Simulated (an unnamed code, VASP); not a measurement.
# SnS2 (Berndtite-2T): VASP beside the unnamed code

Aim: how closely do two programs agree when they are given the same cell, functional and k mesh? The cell is taken from a series of runs on this material, whose earlier steps may have relaxed, scaled, displaced or heated it; both programs get it as it stands.

Method: plane waves, with VASP 6.6.1 beside it; PBEsol, in the unnamed code.

### Step 1. Set-up

The structure is trigonal, space group P-3m1 (No. 164). The conventional cell has a = 3.651 Å, b = 3.651 Å, c = 6.066 Å, α = 90.00°, β = 90.00°, γ = 120.00°. Nearest to Sn lie 6 S at 2.57 Å. Nearest to S lie 3 Sn at 2.57 Å. Farther neighbours and most contacts between anions are not listed.

### Step 2. VASP: relaxation of cell and atoms, PBEsol, pair 1

The relaxed volume is the usual yardstick between codes: in a stiff, nearly cubic crystal its relative difference is about their pressure difference at one cell divided by the bulk modulus.

Lines of VASP's logs that name or quote its potential files are left out.

File INCAR:

```
SYSTEM = SnS2
PREC = Accurate
ENCUT = 500
EDIFF = 1E-07
NELM = 120
ISMEAR = 0
SIGMA = 0.01
LREAL = .FALSE.
ALGO = Normal
GGA = PS
NBANDS = 19
LORBIT = 11
LWAVE = .FALSE.
LCHARG = .FALSE.
ISIF = 3
IBRION = 2
NSW = 80
EDIFFG = -0.005
LASPH = .TRUE.
GGA_COMPAT = .FALSE.
NELMIN = 4
EFERMI = MIDGAP
KPAR = 2
```

File POSCAR:

```
SnS2
1.0
    3.6508990000      0.0000000000      0.0000000000
   -1.8254490000      3.1617710000      0.0000000000
    0.0000000000      0.0000000000      6.0662460000
Sn S
1 2
Direct
    0.0000000000      0.0000000000      0.0000000000
    0.3333331893      0.6666665612      0.2429611328
    0.6666665368      0.3333334388      0.7570388672
```

File KPOINTS:

```
Automatic mesh
0
Gamma
9 9 4
0 0 0
```

PAW data sets: Sn_d and S (PBE family, release 64).

Command:

```
mpirun -np 2 vasp_std
```

Numbers of over 12 decimals in the logs are rounded to 6 here.

Output:

```text
[banner, memory and clock lines left out]
running    2 mpi-ranks, on    1 nodes
 distrk:  each k-point on    1 cores,    2 groups
 distr:  one band on    1 cores,    1 groups

 POSCAR found type information on POSCAR SnS
 POSCAR found :  2 types and       3 ions
|                                                                             |
|               ----> ADVICE to this user running VASP <----                  |
|                                                                             |
|     You enforced a specific xc type in the INCAR file but a different       |
|     [... a line on the potential file left out ...]
|     I HOPE YOU KNOW WHAT YOU ARE DOING!                                     |
|                                                                             |

 LDA part: xc-table for (Slater+PW92), standard interpolation
 POSCAR, INCAR and KPOINTS ok, starting setup
 FFT: planning ... GRIDC
 FFT: planning ... GRID_SOFT
 FFT: planning ... GRID
 WAVECAR not read
 entering main loop
       N       E                     dE             d eps       ncg     rms          rms(c)
DAV:   1     0.204867255930E+03    0.20487E+03   -0.12200E+04  1671   0.158E+03
DAV:   2     0.939816642051E+01   -0.19547E+03   -0.18859E+03  1766   0.386E+02
DAV:   3    -0.138997384256E+02   -0.23298E+02   -0.22768E+02  2014   0.120E+02
DAV:   4    -0.147089354071E+02   -0.80920E+00   -0.80756E+00  2006   0.233E+01
DAV:   5    -0.147302751348E+02   -0.21340E-01   -0.21337E-01  2371   0.389E+00    0.849E+00
DAV:   6    -0.143084767584E+02    0.42180E+00   -0.84909E-01  2515   0.109E+01    0.590E+00
DAV:   7    -0.142749947301E+02    0.33482E-01   -0.26590E-01  2190   0.369E+00    0.156E+00
DAV:   8    -0.142718760354E+02    0.31187E-02   -0.27711E-02  2229   0.169E+00    0.617E-01
DAV:   9    -0.142718872777E+02   -0.11242E-04   -0.21427E-03  1878   0.357E-01    0.146E-01
DAV:  10    -0.142718850374E+02    0.22403E-05   -0.29200E-04  2185   0.117E-01    0.727E-02
DAV:  11    -0.142719089547E+02   -0.23917E-04   -0.42210E-05  1829   0.395E-02    0.139E-02
DAV:  12    -0.142719102564E+02   -0.13016E-05   -0.22217E-06  2108   0.112E-02    0.117E-02
DAV:  13    -0.142719114839E+02   -0.12275E-05   -0.20858E-06  1808   0.954E-03    0.264E-03
DAV:  14    -0.142719114874E+02   -0.35488E-08   -0.92840E-08  1637   0.201E-03
   1 F= -.14271911E+02 E0= -.14271911E+02  d E =-.142719E+02
[...]
2 F= -.14271919E+02 E0= -.14271919E+02  d E =-.730836E-05
[...]
3 F= -.14271923E+02 E0= -.14271923E+02  d E =-.110233E-04
 curvature:  -0.31 expect dE=-0.201E-05 dE for cont linesearch -0.646E-08
 trial: gam= 0.20640 g(F)=  0.601E-05 g(S)=  0.475E-06 ort =-0.862E-06 (trialstep = 0.926E+00)
 search vector abs. value=  0.765E-05
 bond charge predicted
       N       E                     dE             d eps       ncg     rms          rms(c)
DAV:   1    -0.142719312108E+02   -0.87037E-05   -0.36656E-04  1973   0.178E-01    0.137E-02
DAV:   2    -0.142719277394E+02    0.34714E-05   -0.22152E-05  2125   0.473E-02    0.667E-03
DAV:   3    -0.142719266516E+02    0.10878E-05   -0.24147E-06  2193   0.219E-02    0.276E-03
DAV:   4    -0.142719266911E+02   -0.39538E-07   -0.23262E-07  1240   0.641E-03
   4 F= -.14271927E+02 E0= -.14271927E+02  d E =-.418039E-05
 trial-energy change:   -0.000004  1 .order   -0.000004   -0.000006   -0.000003
 step:   1.8607(harm=  1.8607)  dis= 0.00073  next Energy=   -14.271928 (dE=-0.587E-05)
 reached required accuracy - stopping structural energy minimisation
```

OUTCAR, selected parts (step 2):

```text
ion  position               nearest neighbor table
   1  0.000  0.000  0.000-   2 2.57   3 2.57   2 2.57   3 2.57   3 2.57   2 2.57
   2  0.333  0.667  0.243-   1 2.57   1 2.57   1 2.57
   3  0.667  0.333  0.757-   1 2.57   1 2.57   1 2.57

  LATTYP: Found a hexagonal cell.
 ALAT       =     3.6508990000
 C/A-ratio  =     1.6615759570

 Subroutine GETGRP returns: Found 12 space group operations
 (whereof 12 operations were pure point group operations)

The static configuration has the point symmetry D_3d.

 Found     43 irreducible k-points:

   k-points           NKPTS =     43   k-points in BZ     NKDIM =     43   number of bands    NBANDS=     19

   dimension x,y,z NGX =    28 NGY =   28 NGZ =   48
   dimension x,y,z NGXF=    56 NGYF=   56 NGZF=   96

   ENCUT  =  500.0 eV  36.75 Ry    6.06 a.u.   6.66  6.66 11.06*2*pi/ulx,y,z

   NELECT =      26.0000    total number of electrons

 k-points in reciprocal lattice and weights: Automatic mesh
   0.00000000  0.00000000  0.00000000       0.003
   0.11111111  0.00000000  0.00000000       0.019
   0.22222222  0.00000000  0.00000000       0.019
   0.33333333  0.00000000  0.00000000       0.019
   0.44444444  0.00000000  0.00000000       0.019
   0.11111111  0.11111111  0.00000000       0.019
   0.22222222  0.11111111  0.00000000       0.037
   0.33333333  0.11111111  0.00000000       0.037
   0.44444444  0.11111111  0.00000000       0.019
[...]
0.33333333  0.22222222  0.50000000       0.037
   0.33333333  0.33333333  0.50000000       0.006

 average (electrostatic) potential at core
       1-101.9122       2 -86.1825       3 -86.1825

 E-fermi :   4.9070

 k-point     1 :       0.0000    0.0000    0.0000
  band No.  band energies     occupation
    ...
      9       3.6512      2.00000
     10       3.6512      2.00000
     11       3.9674      2.00000
     12       3.9674      2.00000
     13       4.1183      2.00000
     14       6.1591      0.00000
     15       7.8375      0.00000
     16       9.6241      0.00000
     17       9.6241      0.00000
     18      12.8962      0.00000
    ...

 k-point     2 :       0.1111    0.0000    0.0000
  band No.  band energies     occupation
    ...
      9       2.5690      2.00000
     10       3.2237      2.00000
     11       3.4334      2.00000
     12       4.1248      2.00000
     13       4.1305      2.00000
     14       6.8400      0.00000
     15       8.4590      0.00000
     16       9.3608      0.00000
     17       9.8910      0.00000
     18      12.7067      0.00000
    ...

 k-point     3 :       0.2222    0.0000    0.0000
  band No.  band energies     occupation
    ...
      9       1.1236      2.00000
     10       2.3713      2.00000
     11       2.6010      2.00000
     12       4.0521      2.00000
     13       4.1461      2.00000
     14       6.9571      0.00000
     15       8.7908      0.00000
     16      10.2621      0.00000
     17      10.3525      0.00000
     18      11.5911      0.00000
    ...

  Total        0.0031963      0.0031963      0.0000339      0.0000000      0.0000000      0.0000000
  in kB        0.0732022      0.0732022      0.0007764      0.0000000      0.0000000      0.0000000
  external PRESSURE =       0.0490603 kB  Pullay stress =       0.0000000 kB

  energy-cutoff  :      500.00
  volume of cell :       69.96
      direct lattice vectors                 reciprocal lattice vectors
     3.649432500 -0.000000000 -0.000000000     0.274015207  0.158202724  0.000000000
    -1.824715750  3.160500974  0.000000000     0.000000000  0.316405535  0.000000000
    -0.000000000 -0.000000000  6.065284235     0.000000000 -0.000000000  0.164872735

 POSITION                                       TOTAL-FORCE (eV/Angst)
 -----------------------------------------------------------------------------------
     -1.82472      3.16050      0.00000         0.000000     -0.000000      0.000000
     -0.00000      2.10700      1.47403        -0.000000     -0.000000      0.004836
      1.82472      1.05350      4.59126         0.000000      0.000000     -0.004836
 -----------------------------------------------------------------------------------
    total drift:                                0.000509     -0.000000     -0.000000

  FREE ENERGIE OF THE ION-ELECTRON SYSTEM (eV)
  ---------------------------------------------------
  free  energy   TOTEN  =       -14.2719266911 eV

  energy  without entropy=      -14.2719266911  energy(sigma->0) =      -14.27192669

 reached required accuracy - stopping structural energy minimisation

 total charge
# of ion       s       p       d       tot
------------------------------------------
    1        1.021   1.058  10.149  12.227
    2        1.360   2.314   0.000   3.674
    3        1.360   2.314   0.000   3.674
--------------------------------------------------
tot          3.741   5.686  10.149  19.576

[... 3 further parts left out ...]
```

The run keeps the 12 symmetry operations of its start, so it cannot find a distortion of lower symmetry.

### Step 3. The unnamed code: relaxation of cell and atoms, PBEsol, pair 1

The unnamed code runs on its PAW soft_1 files.

The same cell, functional and mesh now go to the unnamed code, which takes its cutoff from its data sets.

File input.yaml:

```yaml
crystal:
  lattice:
    - [3.6508985092, 0.0, 0.0]
    - [-1.8254492546, 3.1617708556, 0.0]
    - [0.0, 0.0, 6.0662458575]
  atoms:
    - { symbol: Sn, position: [0.0, 0.0, 0.0] }
    - { symbol: S, position: [0.3333333333, 0.6666666667, 0.2429611118] }
    - { symbol: S, position: [0.6666666667, 0.3333333333, 0.7570388882] }
kpoints:
  mp_grid: { grid: [9, 9, 4] }
hamiltonian:
  xc: pbesol
  pseudopotentials: { kind: paw, paw: { folder: soft_1 }, xc_functional: pbe }
scf:
  occupations: { method: fixed }
output:
  forces: true
  stress: true
  eigenvalues: true
relax:
  adjacent_minimum: "off"
  f_tol: 0.001
  max_steps: 60
  cell: { stress_tol: 0.01 }
```

Command:

```
dft run input.yaml --threads 4 --pin off --max-ram 16384MiB --backend cpu --events-out ev --progress --plain --runs-dir out
```

Output:

```text
Engine: dft, x86_64-unknown-linux-gnu
Pseudopotentials: kind: paw
Pseudopotential: Sn, paw, valence charge 14, recommended cutoff 420 eV (normal), soft_1/Sn.paw
Pseudopotential: S, paw, valence charge 6, recommended cutoff 420 eV (normal), soft_1/S.paw
Functional definition: PBEsol
  exchange = pbesol_x
  correlation = pbesol_c
Crystal: 3 atoms, lattice volume = 70.025 Å³
Basis set: ecut = 420 eV, 1341 PW (Γ), exchange–correlation on 50×50×90 points (8 copies of the dense FFT grid, shifted against one another)
Bands: 17, of which v1, the nominal top of the filled ones, is band 13 counted from 1 (12 counted from 0)
Symmetry: 12 space group operations
Space group: P-3m1 (ITA 164), of the structure as read, at distance tolerance 4.1e-5 Å
k-points: 43 of 324
Non-local potential: Sn, projectors of the file, l = 0: 2, l = 1: 2, l = 2: 2, l = 3: 1
Non-local potential: S, projectors of the file, l = 0: 2, l = 1: 2, l = 2: 1
PAW form: soft (Blöchl's): semilocal exchange-correlation on the pseudo side does not see the compensation charge
PAW frozen core: Sn, regenerated for the run's functional, and the local potential with it (the file was generated under x = pbe(κ = 0.804, μ = 0.219515), c = pbe(β = 0.066725))
PAW frozen core: S, regenerated for the run's functional, and the local potential with it (the file was generated under x = pbe(κ = 0.804, μ = 0.219515), c = pbe(β = 0.066725))
PAW one-centre angular grid: Sn, 590 points (default); XC on 64 Gauss nodes
PAW one-centre angular grid: S, 110 points (default); XC on 64 Gauss nodes
Initial density: superposition of atomic densities (chi_scale 0.1, normalization cell, long waves kept (reshape's long-wave potential 0.09 eV rms))
Initial wavefunctions: pseudopotential atomic-orbital guess
Functional: x = pbesol(κ = 0.804, μ = 0.123457), c = pbesol(β = 0.046)
SCF iter   1: F=—  HF=-7721.128709 eV  |F-HF|=—  |Δ(HF+E_count)|=         —  Δρ=3.04e-2  dr2=8.11e-1  ethr=3.10e-3  ⟨swp⟩=5.0  Hψ=3623  notcnv=0  defer=79
preconditioner: auto → Resta (q_TF=auto, 2.313 Å⁻¹)  ε∞=3.0  [insulator: Δε(μ)=1.583 eV  Ē_g=16.120 eV  n_scr=22 (ndim 8)  ℏωp=22.6 eV  f_vac=0.015  ε∞_Penn≈3.0]
SCF iter   2: F=—  HF=-7720.931825 eV  |F-HF|=—  |Δ(HF+E_count)|=   1.97e-1  Δρ=1.57e-2  dr2=1.65e-1  ethr=3.10e-3  ⟨swp⟩=2.0  Hψ=1147  notcnv=0  defer=79
SCF iter   3: F=—  HF=-7720.901964 eV  |F-HF|=—  |Δ(HF+E_count)|=   2.99e-2  Δρ=3.13e-3  dr2=5.07e-3  ethr=6.36e-4  ⟨swp⟩=2.0  Hψ=1049  notcnv=0  defer=82
SCF iter   4: F=—  HF=-7720.902960 eV  |F-HF|=—  |Δ(HF+E_count)|=   9.96e-4  Δρ=8.61e-4  dr2=8.52e-4  ethr=1.95e-5  ⟨swp⟩=3.0  Hψ=1479  notcnv=0  defer=84
SCF iter   5: F=—  HF=-7720.902741 eV  |F-HF|=—  |Δ(HF+E_count)|=   2.19e-4  Δρ=2.62e-4  dr2=1.09e-4  ethr=3.28e-6  ⟨swp⟩=2.0  Hψ=1352  notcnv=0  defer=83
SCF iter   6: F=—  HF=-7720.902803 eV  |F-HF|=—  |Δ(HF+E_count)|=   6.12e-5  Δρ=2.25e-4  dr2=8.77e-5  ethr=4.21e-7  ⟨swp⟩=3.0  Hψ=1316  notcnv=0  defer=83
SCF iter   7: F=—  HF=-7720.902785 eV  |F-HF|=—  |Δ(HF+E_count)|=   1.75e-5  Δρ=9.80e-5  dr2=1.45e-5  ethr=3.37e-7  ⟨swp⟩=2.1  Hψ=881  notcnv=0  defer=37
SCF iter   8: F=—  HF=-7720.902782 eV  |F-HF|=—  |Δ(HF+E_count)|=   2.97e-6  Δρ=1.26e-5  dr2=2.19e-7  ethr=5.56e-8  ⟨swp⟩=2.0  Hψ=969  notcnv=0  defer=39
SCF iter   9: F=-7720.902782 eV  HF=-7720.902782 eV  |F-HF|=1.31e-9  |Δ(HF+E_count)|=   5.26e-8  Δρ=2.73e-6  dr2=1.21e-8  ethr=3.85e-10  ⟨swp⟩=9.2  Hψ=4555  notcnv=0
SCF 1 converged in 9 iterations: F = -7720.902782 eV  dr2 = 1.21e-8
  greatest PAW one-centre occupation: 0.994 electrons in one spin orbital (limit 2), on the Sn atom at site 0 (counted from 0), in its partial waves of l = 2
relax step   1: F+E_penalty+E_count = -7720.90278220 eV  Δ(F+E_penalty+E_count) = +0.000e0 eV  max|allowed force component| = 6.923e-4 eV/Å  Δτ_max = 0.0000 Å  P = +0.010 GPa  Ω = 70.025 Å³  (9 SCF iters, dr2 threshold 1.00e-7 eV, accepted)
[...]
relax step   2: F+E_penalty+E_count = -7720.90278055 eV  Δ(F+E_penalty+E_count) = +1.650e-6 eV  max|allowed force component| = 9.270e-5 eV/Å  Δτ_max = 0.0003 Å  P = -0.002 GPa  Ω = 70.048 Å³  energy of the carried Pulay correction = -2.376e-6 eV  (4 SCF iters, dr2 threshold 4.32e-10 eV, accepted)
[...]
relax step   3: F+E_penalty+E_count = -7720.90278329 eV  Δ(F+E_penalty+E_count) = -2.744e-6 eV  max|allowed force component| = 9.158e-5 eV/Å  Δτ_max = 0.0000 Å  P = -0.002 GPa  Ω = 70.048 Å³  stress off target by 5.22e-3 GPa  SCF on the basis re-selected at this cell (its energy is not comparable with the rows above)  (7 SCF iters)
basis re-selected at this cell: Δ(F+E_penalty+E_count) = -2.744e-6 eV, ΔP = +0.000 GPa vs the last step (what re-selecting the basis moved, of the pressure what is left beyond the Pulay correction that the steps carried, after the strain that the cell walked since its last selection, with what the two solves' SCF thresholds leave and, on support functions, any second-order correction that the steps lacked; it is no m [...]
SCF converged after 7 iterations
Free energy (F): -7720.902783 eV
Harris-Foulkes:  -7720.902783 eV  (|F-HF|=0.00e0)
Internal energy: -7720.902783 eV  (E = F + TS)
E sigma→0 (E₀):  -7720.902783 eV
Fermi energy:    5.955205 eV
--- Per-component energies (eV) ---
  E_band       = -129.944138
  E_kinetic    = 379.133390
  E_local      = -1849.852862  (includes V_loc(G=0)·N_el)
  E_nonlocal   = 216.789881
  E_hartree    = 857.356609
  E_xc         = -299.630962
  E_vxc        = -244.327750  (∫ρ·V_xc dr)
  E_paw        = -5482.950026  (= ΣΔE_a)
  E_vpaw       = -346.400319  (= ΣTr[D̂ρ^β])
  E_aug_tail   = 0.000292  (compensation charges beyond the density's cutoff)
  E_ewald      = -1542.157844
  E_core_change = 0.408738  (= ΣΔE_core)
  E_smearing   = -0.000000  (= −TS)
  E_closure    = -0.000000  (closes the sum)
  Σ components = -7720.902783   (vs F -7720.902783, Δ=0.00e0)
--- Forces (eV/Å), atoms counted from 1 ---
  atom   1  Sn     0.00000000     0.00000000     0.00000000
  atom   2  S      0.00000000    -0.00000000    -0.00009158
  atom   3  S     -0.00000000     0.00000000     0.00009158
  max |Σ_I F_I| component: 3.70e-31 eV/Å
--- Stress (GPa, compression-positive) ---
       -0.005218       0.000000      -0.000000
        0.000000      -0.005218      -0.000000
       -0.000000      -0.000000       0.004708
  P = ⅓ Tr σ = -0.0019 GPa (-0.019 kbar)
--- Band table (eV; the first three rows and the last of 43) ---
  k-point 0: bands = [... 9 lower, 5.4289, 5.7453, 5.7453, 5.9126, 7.9121, 9.6023, 11.3836, 11.3836]
  k-point 1: bands = [... 9 lower, 5.3953, 5.3953, 5.7967, 5.7967, 8.5452, 9.6318, 11.2866, 11.2866]
  k-point 2: bands = [... 9 lower, 5.3687, 5.3687, 5.8414, 5.8414, 8.9852, 9.6541, 11.1941, 11.1941]
  k-point 42: bands = [... 9 lower, 2.0442, 2.5199, 5.6198, 5.6198, 8.9682, 11.3632, 11.3632, 13.1073]
--- Relaxed structure (2 steps of the walk, 2 accepted, 1 SCFs on fresh bases) ---
  F+E_penalty+E_count = -7720.90278329 eV   max|allowed force component| = 9.158e-5 eV/Å   (the final SCF, on the basis selected at the relaxed cell)
  cell:  # Å, volume = 70.0484 Å³
    - [3.651134, 0, 1.2966473912805802e-19]
    - [-1.825567, 3.161975, 0]
    - [2.1544783691412654e-19, 0, 6.067535]
  atoms:
    - { symbol: Sn, position: [0, 0, 0.0] }
    - { symbol: S, position: [0.333333, 0.666667, 0.242909] }
    - { symbol: S, position: [0.666667, 0.333333, 0.757091] }
```

It took 1.5 s on 4 threads of Intel Xeon 6975P-C (Granite Rapids), shared host; peak memory 0.45 GiB.

### Step 4. Side by side

Known differences besides the potentials themselves: fixed occupations in the unnamed code, narrow Gaussian smearing in VASP; the cutoff is 420 eV in the unnamed code and 500 eV in VASP; the unnamed code makes its cores anew for this functional, VASP keeps those of its PBE data sets; the unnamed code adds a Pulay correction to the stress that steers its cell, VASP none. Total energies have different zeros and are not compared.

The two programs side by side:

```
                                         quantity  unnamed  VASP  difference
                                      volume (Å³)   70.05  69.96     +0.13 %
edge a after relaxation, in the typed setting (Å)   3.651  3.649     +0.05 %
edge c after relaxation, in the typed setting (Å)   6.067  6.065     +0.04 %
```

[end of part 1 of 2]

[Lines on the potential files, build, host, timing and source positions are cut from VASP's logs without a mark.]

[Logs are printed without paths, hosts, clocks, repeated set-up lines and the standing remarks that a program may print on its own settings, such as how far it seeks lower states.]

[Hosts, paths, dates, database ids (printed as entryN), source tags and the programs' standing remarks are cut or masked in the printed files.]

[VASP runs that did not converge can be left out without a line of their own.]
